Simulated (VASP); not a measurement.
CdCl:

```
CELL_PARAMETERS angstrom
0.00000 2.93909 2.93909
2.93909 0.00000 2.93909
2.93909 2.93909 0.00000
ATOMIC_POSITIONS crystal
Cd 0.00000 0.00000 0.00000
Cl 0.25000 0.25000 0.25000
```

The cell comes from a database or a generator and needn't be the stable form of this composition.

The cell isn't the ideal one: S -> Cl on all its sites, in the parent's cell.

| Item | Value |
| --- | --- |
| Program | VASP 6.6.1 |
| Task | relaxation of cell and atoms |
| Functional | PBE |
| Potentials or basis | VASP PAW PBE potentials, release 64 (Cd, Cl) |
| Cutoff | 600 eV |
| k mesh | 6 × 6 × 6 |
| Occupations | gaussian, width 0.1 eV |
| Spin | no spin polarisation |

At the start: pressure 13.9 GPa; volume 25.39 Å³/atom.

How do energy, volume and symmetry change on relaxing?

Over 4 steps the energy falls by 324.5 meV/atom and the volume is 35.53 Å³/atom (+40.0 %); space group F-43m (No. 216, to 0.05 Å).

The path:
```tsv
step	energy change (eV)	largest force (eV/Å)	pressure (GPa)	volume (Å³)
1	0.0000	0.0000	13.95	50.78
2	-0.6448	0.0000	0.70	68.81
3	-0.6470	0.0000	-0.39	72.42
4	-0.6489	0.0000	-0.02	71.06
```

Final structure:
```cif
data_structure
_symmetry_space_group_name_H-M 'P 1'
_symmetry_Int_Tables_number 1
_cell_length_a 4.6493
_cell_length_b 4.6493
_cell_length_c 4.6493
_cell_angle_alpha 60.000
_cell_angle_beta 60.000
_cell_angle_gamma 60.000
_cell_volume 71.06
loop_
_atom_site_label
_atom_site_type_symbol
_atom_site_fract_x
_atom_site_fract_y
_atom_site_fract_z
_atom_site_occupancy
Cd1 Cd 0.00000 0.00000 0.00000 1
Cl1 Cl 0.25000 0.25000 0.25000 1
```

Caveat: the volume moved by over 15 % at a fixed basis, so the end points are rough; an odd number of electrons without spin polarisation forces a metal; a magnetic or distorted state may lie lower.

Time and hardware: the PBE cell relaxation behind this (2 atoms in its input) took 30 s of wall time on one MPI rank of Intel Xeon Platinum 8488C (Sapphire Rapids). Command: `mpirun -np 1 vasp_std > vasp.out`. The host was shared, so the time is rough.
